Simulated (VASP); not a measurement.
# NiAgO2: structure and properties in VASP, part 2 of 8

What structure and properties does optB86b-vdW + U give NiAgO2, and how near are they to the measured ones? The start is a computed cell from the Materials Project.

VASP 6.6.1; optB86b-vdW, DFT+U (Ni d 5 eV), spin-polarised from a ferromagnetic start; plane waves and PAW (Ni, Ag, O).

So far: The starting structure; Full relaxation (optB86b-vdW + U).

### 2. Full relaxation (optB86b-vdW + U) (continued)

OUTCAR, selected parts (step 2):

```text
ion  position               nearest neighbor table
   1  0.000  0.000  0.500-   5 2.00   7 2.00   5 2.00   7 2.00   7 2.00   5 2.00
   2  0.000  0.000  0.000-   6 2.00   8 2.00   8 2.00   6 2.00   6 2.00   8 2.00
   3  0.667  0.333  0.750-   6 2.07   7 2.07
   4  0.333  0.667  0.250-   5 2.07   8 2.07
   5  0.333  0.667  0.418-   1 2.00   1 2.00   1 2.00   4 2.07
   6  0.667  0.333  0.918-   2 2.00   2 2.00   2 2.00   3 2.07
   7  0.667  0.333  0.582-   1 2.00   1 2.00   1 2.00   3 2.07
   8  0.333  0.667  0.082-   2 2.00   2 2.00   2 2.00   4 2.07

  LATTYP: Found a hexagonal cell.
 ALAT       =     2.9991629743
 C/A-ratio  =     4.1061879950

 Subroutine GETGRP returns: Found 24 space group operations
 (whereof 12 operations were pure point group operations)

The static configuration has the point symmetry D_3d.
 The point group associated with its full space group is D_6h.

 Found     16 irreducible k-points:

   k-points           NKPTS =     16   k-points in BZ     NKDIM =     16   number of bands    NBANDS=     47

   dimension x,y,z NGX =    24 NGY =   24 NGZ =   96
   dimension x,y,z NGXF=    48 NGYF=   48 NGZF=  192

   ENCUT  =  520.0 eV  38.22 Ry    6.18 a.u.   5.58  5.58 22.90*2*pi/ulx,y,z

   NELECT =      66.0000    total number of electrons

 k-points in reciprocal lattice and weights: Automatic mesh
   0.00000000  0.00000000  0.00000000       0.010
   0.14285714  0.00000000  0.00000000       0.061
   0.28571429  0.00000000  0.00000000       0.061
   0.42857143 -0.00000000  0.00000000       0.061
   0.14285714  0.14285714  0.00000000       0.061
   0.28571429  0.14285714  0.00000000       0.122
   0.42857143  0.14285714  0.00000000       0.061
   0.28571429  0.28571429  0.00000000       0.061
   0.00000000  0.00000000  0.50000000       0.010
[...]
0.42857143  0.14285714  0.50000000       0.061
   0.28571429  0.28571429  0.50000000       0.061

atom =   1  type =  1  l = 2

 onsite density matrix

spin component  1

  0.9627  0.0000 -0.0000 -0.0261  0.0000
  0.0000  0.9421  0.0000  0.0000 -0.0261
 -0.0000  0.0000  0.9801  0.0000 -0.0000
 -0.0261  0.0000  0.0000  0.9421 -0.0000
  0.0000 -0.0261 -0.0000 -0.0000  0.9627

spin component  2

  0.7349  0.0000 -0.0000 -0.3339 -0.0000
  0.0000  0.5339  0.0000  0.0000 -0.3339
 -0.0000  0.0000  0.9789  0.0000 -0.0000
 -0.3339  0.0000  0.0000  0.5339 -0.0000
 -0.0000 -0.3339 -0.0000 -0.0000  0.7349

 occupancies and eigenvectors

  o =  0.2857  v =  0.0000  0.0000  0.0000  0.0000  0.0000 -0.2809  0.7080  0.0000 -0.3779  0.5263      0.0000  0.0000  0.0000  0.0000  0.0000  0.0000  0.0000  0.0000  0.0000  0.0000
  o =  0.2857  v =  0.0000  0.0000  0.0000  0.0000  0.0000  0.5263  0.3779  0.0000  0.7080  0.2809      0.0000  0.0000  0.0000  0.0000  0.0000  0.0000  0.0000  0.0000  0.0000  0.0000
  o =  0.9244  v =  0.2648 -0.7295 -0.0000  0.3894 -0.4961  0.0000  0.0000  0.0000  0.0000  0.0000      0.0000  0.0000  0.0000  0.0000  0.0000  0.0000  0.0000  0.0000  0.0000  0.0000
  o =  0.9244  v = -0.4961 -0.3894 -0.0000 -0.7295 -0.2648  0.0000  0.0000  0.0000  0.0000  0.0000      0.0000  0.0000  0.0000  0.0000  0.0000  0.0000  0.0000  0.0000  0.0000  0.0000
  o =  0.9789  v =  0.0000  0.0000  0.0000  0.0000  0.0000 -0.0000  0.0000 -1.0000  0.0000 -0.0000      0.0000  0.0000  0.0000  0.0000  0.0000  0.0000  0.0000  0.0000  0.0000  0.0000
  o =  0.9801  v = -0.0000  0.0000 -1.0000  0.0000 -0.0000  0.0000  0.0000  0.0000  0.0000  0.0000      0.0000  0.0000  0.0000  0.0000  0.0000  0.0000  0.0000  0.0000  0.0000  0.0000
  o =  0.9805  v =  0.3893  0.4962  0.0000 -0.2648 -0.7295  0.0000  0.0000  0.0000  0.0000  0.0000      0.0000  0.0000  0.0000  0.0000  0.0000  0.0000  0.0000  0.0000  0.0000  0.0000
  o =  0.9805  v =  0.7295 -0.2648 -0.0000 -0.4962  0.3893  0.0000  0.0000  0.0000  0.0000  0.0000      0.0000  0.0000  0.0000  0.0000  0.0000  0.0000  0.0000  0.0000  0.0000  0.0000
  o =  0.9830  v =  0.0000  0.0000  0.0000  0.0000  0.0000  0.3779  0.5263  0.0000 -0.2809 -0.7080      0.0000  0.0000  0.0000  0.0000  0.0000  0.0000  0.0000  0.0000  0.0000  0.0000
  o =  0.9830  v =  0.0000  0.0000  0.0000  0.0000  0.0000  0.7080 -0.2809 -0.0000 -0.5263  0.3779      0.0000  0.0000  0.0000  0.0000  0.0000  0.0000  0.0000  0.0000  0.0000  0.0000

atom =   2  type =  1  l = 2

 onsite density matrix

spin component  1

  0.9627 -0.0000 -0.0000  0.0261 -0.0000
 -0.0000  0.9421 -0.0000  0.0000  0.0261
 -0.0000 -0.0000  0.9801 -0.0000 -0.0000
  0.0261  0.0000 -0.0000  0.9421  0.0000
 -0.0000  0.0261 -0.0000  0.0000  0.9627

spin component  2

  0.7349 -0.0000 -0.0000  0.3339 -0.0000
 -0.0000  0.5339 -0.0000  0.0000  0.3339
 -0.0000 -0.0000  0.9789 -0.0000 -0.0000
  0.3339  0.0000 -0.0000  0.5339  0.0000
 -0.0000  0.3339 -0.0000  0.0000  0.7349

 occupancies and eigenvectors

  o =  0.2857  v =  0.0000  0.0000  0.0000  0.0000  0.0000 -0.2809 -0.7080  0.0000  0.3779  0.5263      0.0000  0.0000  0.0000  0.0000  0.0000  0.0000  0.0000  0.0000  0.0000  0.0000
  o =  0.2857  v =  0.0000  0.0000  0.0000  0.0000  0.0000  0.5263 -0.3779  0.0000 -0.7080  0.2809      0.0000  0.0000  0.0000  0.0000  0.0000  0.0000  0.0000  0.0000  0.0000  0.0000
  o =  0.9244  v =  0.2648  0.7295 -0.0000 -0.3893 -0.4962  0.0000  0.0000  0.0000  0.0000  0.0000      0.0000  0.0000  0.0000  0.0000  0.0000  0.0000  0.0000  0.0000  0.0000  0.0000
  o =  0.9244  v = -0.4962  0.3893 -0.0000  0.7295 -0.2648  0.0000  0.0000  0.0000  0.0000  0.0000      0.0000  0.0000  0.0000  0.0000  0.0000  0.0000  0.0000  0.0000  0.0000  0.0000
  o =  0.9789  v =  0.0000  0.0000  0.0000  0.0000  0.0000 -0.0000 -0.0000 -1.0000 -0.0000 -0.0000      0.0000  0.0000  0.0000  0.0000  0.0000  0.0000  0.0000  0.0000  0.0000  0.0000
  o =  0.9801  v = -0.0000 -0.0000 -1.0000 -0.0000 -0.0000  0.0000  0.0000  0.0000  0.0000  0.0000      0.0000  0.0000  0.0000  0.0000  0.0000  0.0000  0.0000  0.0000  0.0000  0.0000
  o =  0.9805  v =  0.3893 -0.4962  0.0000  0.2648 -0.7295  0.0000  0.0000  0.0000  0.0000  0.0000      0.0000  0.0000  0.0000  0.0000  0.0000  0.0000  0.0000  0.0000  0.0000  0.0000
  o =  0.9805  v =  0.7295  0.2648 -0.0000  0.4962  0.3893  0.0000  0.0000  0.0000  0.0000  0.0000      0.0000  0.0000  0.0000  0.0000  0.0000  0.0000  0.0000  0.0000  0.0000  0.0000
  o =  0.9830  v =  0.0000  0.0000  0.0000  0.0000  0.0000  0.3779 -0.5263  0.0000  0.2809 -0.7080      0.0000  0.0000  0.0000  0.0000  0.0000  0.0000  0.0000  0.0000  0.0000  0.0000
  o =  0.9830  v =  0.0000  0.0000  0.0000  0.0000  0.0000  0.7080  0.2809 -0.0000  0.5263  0.3779      0.0000  0.0000  0.0000  0.0000  0.0000  0.0000  0.0000  0.0000  0.0000  0.0000

 average (electrostatic) potential at core
       1 -85.4786       2 -85.4786       3 -72.9189       4 -72.9189       5 -69.5591
       6 -69.5591       7 -69.5591       8 -69.5591

 E-fermi :   5.6618

 spin component 1
 k-point     1 :       0.0000    0.0000    0.0000
  band No.  band energies     occupation
    ...
     28       3.1964      1.00000
     29       4.2137      1.00000
     30       4.2137      1.00000
     31       4.7578      1.00000
     32       4.7578      1.00000
     33       6.0488      0.00000
     34       6.0488      0.00000
     35       6.3274      0.00000
     36       6.3274      0.00000
     37       7.6686      0.00000
    ...

 k-point     2 :       0.1429    0.0000    0.0000
  band No.  band energies     occupation
    ...
     29       3.6406      1.00000
     30       4.1632      1.00000
     31       4.4522      1.00000
     32       4.6888      1.00000
     33       5.4205      1.00000
     34       5.8031      0.00003
     35       5.9471      0.00000
     36       6.2427      0.00000
     37       8.0210      0.00000
     38       9.0740      0.00000
    ...

 k-point     3 :       0.2857    0.0000    0.0000
  band No.  band energies     occupation
    ...
     30       3.7867      1.00000
     31       3.8213      1.00000
     32       4.1354      1.00000
     33       4.3177      1.00000
     34       5.1399      1.00000
     35       5.8742      0.00000
     36       6.2009      0.00000
     37       8.4453      0.00000
     38       9.0413      0.00000
     39      13.8947      0.00000
    ...

 k-point     4 :       0.4286   -0.0000    0.0000
  band No.  band energies     occupation
    ...
     29       3.3817      1.00000
     30       3.5974      1.00000
     31       3.8181      1.00000
     32       4.8476      1.00000
     33       5.2128      1.00000
     34       5.7239      0.03944
     35       5.9135      0.00000
     36       6.2586      0.00000
     37       8.4877      0.00000
     38       9.0082      0.00000
    ...

 k-point     5 :       0.1429    0.1429    0.0000
  band No.  band energies     occupation
    ...
     31       4.0317      1.00000
     32       4.3414      1.00000
     33       5.0074      1.00000
     34       5.4498      1.00000
     35       5.5269      0.99993
     36       5.9444      0.00000
     37       8.4527      0.00000
     38       9.0409      0.00000
     39      13.4160      0.00000
     40      14.2822      0.00000
    ...

 k-point     6 :       0.2857    0.1429    0.0000
  band No.  band energies     occupation
    ...
     31       4.1424      1.00000
     32       4.4387      1.00000
     33       5.1025      1.00000
     34       5.3405      1.00000
     35       5.4276      1.00000
     36       5.8996      0.00000
     37       8.8784      0.00000
     38       9.1871      0.00000
     39      14.9171      0.00000
     40      15.4155      0.00000
    ...

Total vdW correction in eV:     12.9010820

  Total       -0.0452137     -0.0452137     -0.0718756     -0.0000000      0.0000000      0.0000000
  in kB       -0.7985828     -0.7985828     -1.2694949     -0.0000000      0.0000000      0.0000000
  external PRESSURE =      -0.9555535 kB  Pullay stress =       0.0000000 kB

  energy-cutoff  :      520.00
  volume of cell :       90.71
      direct lattice vectors                 reciprocal lattice vectors
     2.931795134 -0.000000000 -0.000000000     0.341087953  0.196927221  0.000000000
    -1.465897567  2.539009065  0.000000000     0.000000000  0.393854443  0.000000000
    -0.000000000 -0.000000000 12.186053509     0.000000000 -0.000000000  0.082061022

 POSITION                                       TOTAL-FORCE (eV/Angst)
 -----------------------------------------------------------------------------------
      0.00000     -0.00000      6.09303        -0.000000      0.000000     -0.000000
      0.00000     -0.00000      0.00000        -0.000000      0.000000     -0.000000
      1.46590      0.84634      9.13954        -0.000000      0.000000     -0.000000
     -0.00000      1.69267      3.04651        -0.000000     -0.000000     -0.000000
     -0.00000      1.69267      5.10023        -0.000000     -0.000000     -0.000607
      1.46590      0.84634     11.19326        -0.000000      0.000000     -0.000607
      1.46590      0.84634      7.08582         0.000000      0.000000      0.000607
     -0.00000      1.69267      0.99280         0.000000     -0.000000      0.000607
 -----------------------------------------------------------------------------------
    total drift:                                0.000000     -0.000000      0.000000

  FREE ENERGIE OF THE ION-ELECTRON SYSTEM (eV)
  ---------------------------------------------------
  free  energy   TOTEN  =       -19.5620583760 eV

  energy  without entropy=      -19.5545451399  energy(sigma->0) =      -19.55830176

Total vdW correction in eV:     12.9010843

 reached required accuracy - stopping structural energy minimisation

 total charge
# of ion       s       p       d       tot
------------------------------------------
    1        0.412   0.588   8.274   9.274
    2        0.412   0.588   8.274   9.274
    3        0.418   0.306   9.127   9.852
    4        0.418   0.306   9.127   9.852
    5        1.563   3.390   0.000   4.953
    6        1.563   3.390   0.000   4.953
    7        1.563   3.390   0.000   4.953
    8        1.563   3.390   0.000   4.953
--------------------------------------------------
tot          7.914  15.347  34.804  58.065

 magnetization (x)
# of ion       s       p       d       tot
------------------------------------------
    1        0.007   0.009   1.273   1.289
    2        0.007   0.009   1.273   1.289
    3       -0.004   0.011  -0.090  -0.082
    4       -0.004   0.011  -0.090  -0.082
    5        0.011  -0.106   0.000  -0.096
    6        0.011  -0.106   0.000  -0.096
    7        0.011  -0.106   0.000  -0.096
    8        0.011  -0.106   0.000  -0.096
--------------------------------------------------
tot          0.048  -0.386   2.367   2.029

[... 6 further parts left out ...]
```

The magnetic state follows from one typed start and may not be the lowest. The k-mesh is coarse for a metal. The PAW data sets were made with PBE, which is usual practice but a small mismatch for other functionals. The run keeps the 24 symmetry operations of its start, so it cannot find a distortion of lower symmetry.

The steps of the relaxation:

```
step  energy less that of the first step (eV)  largest force (eV/Å)  pressure (GPa)  volume (Å³)
   1                                   0.0000                0.1917           -7.08        95.93
   2                                  -0.0864                0.0155            4.16        88.77
   3                                  -0.1158                0.0799            0.00        91.05
   4                                  -0.1236                0.0630            0.00        90.76
   5                                  -0.1236                0.0670           -0.01        90.75
   6                                  -0.1242                0.0260           -0.06        90.72
   7                                  -0.1243                0.0128           -0.11        90.70
   8                                  -0.1243                0.0006           -0.10        90.71
```

```
conventional cell, symmetrised  before   after  change
                         a (Å)   2.999   2.932  -2.2 %
                         b (Å)   2.999   2.932  -2.2 %
                         c (Å)  12.315  12.186  -1.0 %
              volume (Å³/atom)   11.99   11.34  -5.4 %
```

Final coordinates:

```
Ni Ag O
1.0
     2.93180    0.00000    0.00000
    -1.46590    2.53901    0.00000
     0.00000    0.00000   12.18605
Ni Ag O
2 2 4
Direct
  0.00000 0.00000 0.50000
  0.00000 0.00000 0.00000
  0.66667 0.33333 0.75000
  0.33333 0.66667 0.25000
  0.33333 0.66667 0.41853
  0.66667 0.33333 0.91853
  0.66667 0.33333 0.58147
  0.33333 0.66667 0.08147
```

This step gave:

| Quantity | Value |
| --- | --- |
| electrons | 66 |
| bands | 47 |
| irreducible k points | 16 |
| symmetry operations | 24 |
| free energy (TOTEN) | -19.56 eV |
| energy at zero smearing | -19.56 eV |
| Fermi energy | 5.662 eV |
| pressure | -0.09556 GPa |
| moment of the cell, from the last line of the log | 2 μB |
| metallic | yes |
| SCF cycles over all ionic steps | 75 |

Spin moment in the PAW sphere by atom:

```
atom  spin moment in the PAW sphere (μB)
 Ni1                                1.29
 Ni2                                1.29
 Ag3                               -0.08
 Ag4                               -0.08
  O5                               -0.10
  O6                               -0.10
  O7                               -0.10
  O8                               -0.10
```

It ends with a largest force of 0.001 eV/Å and a pressure of -0.10 GPa.

Wall times in the study that this comes from, which may hold more runs than are used here (VASP, optB86b-vdW+U, spin-polarised, NiAgO2, 8 atoms, cutoff 520 eV), all on 4 MPI ranks of Intel Xeon Platinum 8259CL at 2.50GHz (Skylake/Cascade Lake), shared host:

| run | k-mesh | wall time |
| --- | --- | --- |
| cell relaxation | 7×7×2 | 15 min |
| cell relaxation | 8×8×2 | 4.5 min |
| SCF | 8×8×2 | 93 s |
| SCF and bands | 8×8×2 | 5.6 min |
| SCF and DOS | 11×11×3 | 3.6 min |
| SCF and field gradients | 8×8×2 | 3.2 min |
| SCF and optical response | 11×11×3 | 4.8 min |

(Continued in part 3 of 8.)

[Lines on the potential files, build, host, timing and source positions are cut from VASP's logs without a mark.]

[Logs are printed without paths, hosts, clocks, repeated set-up lines and the standing remarks that a program may print on its own settings, such as how far it seeks lower states.]

[Hosts, paths, dates, database ids (printed as entryN), source tags and the programs' standing remarks are cut or masked in the printed files.]

[A measured line is paired with the nearest computed mode of its activity, which favours agreement.]

[In band tables of VASP the shares of atoms and orbitals are scaled to a sum of 1 inside the atoms' spheres.]
